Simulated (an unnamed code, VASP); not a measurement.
**One calculation of PIr2, two programs**

File POSCAR:

```
PIr2
1.0
    0.0000000000      2.8633868574      2.8633868574
    2.8633868574      0.0000000000      2.8633868574
    2.8633868574      2.8633868574      0.0000000000
P Ir
1 2
Direct
    0.0000000000      0.0000000000      0.0000000000
    0.2500000000      0.2500000000      0.2500000000
    0.7500000000      0.7500000000      0.7500000000
```

File INCAR.step1:

```
  ALGO = Normal
  EDIFF = 1E-4
  ENCUT = 520
  GGA = PE
  ISMEAR = 0
  LASPH = T
  LCHARG = F
  LREAL = F
  LWAVE = T
  NBANDS = 18
  NELM = 80
  PREC = Accurate
  SIGMA = 0.1
```

File INCAR.step2:

```
  ALGO = Normal
  EDIFF = 1E-6
  ENCUT = 520
  ISIF = 2
  ISMEAR = 0
  ISTART = 1
  LASPH = T
  LCHARG = T
  LELF = T
  LMIXTAU = T
  LREAL = F
  LVHAR = T
  LWAVE = F
  METAGGA = R2SCAN
  NBANDS = 18
  NELM = 80
  PREC = Accurate
  SIGMA = 0.1
```

Contents of KPOINTS:

```
k-points
0
Gamma
  14 14 14
```

Input for the unnamed code:

```yaml
crystal:
  lattice:
    - [0.0, 2.8633868574, 2.8633868574]
    - [2.8633868574, 0.0, 2.8633868574]
    - [2.8633868574, 2.8633868574, 0.0]
  atoms:
    - { symbol: P, position: [0.0, 0.0, 0.0] }
    - { symbol: Ir, position: [0.25, 0.25, 0.25] }
    - { symbol: Ir, position: [0.75, 0.75, 0.75] }
basis:
  ecutwfc: 500
kpoints:
  mp_grid: { grid: [14, 14, 14] }
hamiltonian:
  xc: r2scan
scf:
  occupations: { method: gaussian, width: 0.1 }
output:
  forces: true
  stress: true
  eigenvalues: true
```

Alike in both runs: task single point; functional r2SCAN; k mesh 14 × 14 × 14; occupations gaussian, width 0.1 eV; no spin polarisation.

|  | VASP | unnamed code |
| --- | --- | --- |
| version | VASP 6.6.1 | unnamed code |
| potentials or method | VASP PAW PBE potentials, release 64 (P, Ir), cutoff 520 eV | scalar-relativistic, plane waves, PAW |
| valence electrons in the cell | 23 | 39 |

```tsv
	VASP	unnamed code	unnamed code less VASP
gap on the k mesh at the Fermi level (eV)	none	none	-
pressure (GPa)	-21.7	-22.6	-0.96
```

VASP's potentials were made for PBE, not for r2SCAN. A gap of «none» marks a metal or a gap that the smearing closes. VASP's potentials hold 23 valence electrons a cell and the unnamed code's 39, so a difference there can come from the potentials and not from the codes.

Neither program's run includes spin-orbit coupling.

Run times:

- unnamed code: 6.9 s of wall time on 1 thread of an Intel Xeon 6975P-C (Granite Rapids), started by `dft run input.yaml --threads 1 --pin off --max-ram 2560MiB --backend cpu --events-out ev --progress --plain --runs-dir out`.

Each time is that of a single run on a shared host, so it is rough. A time includes anything else that the run computed. The unnamed code was a development build.
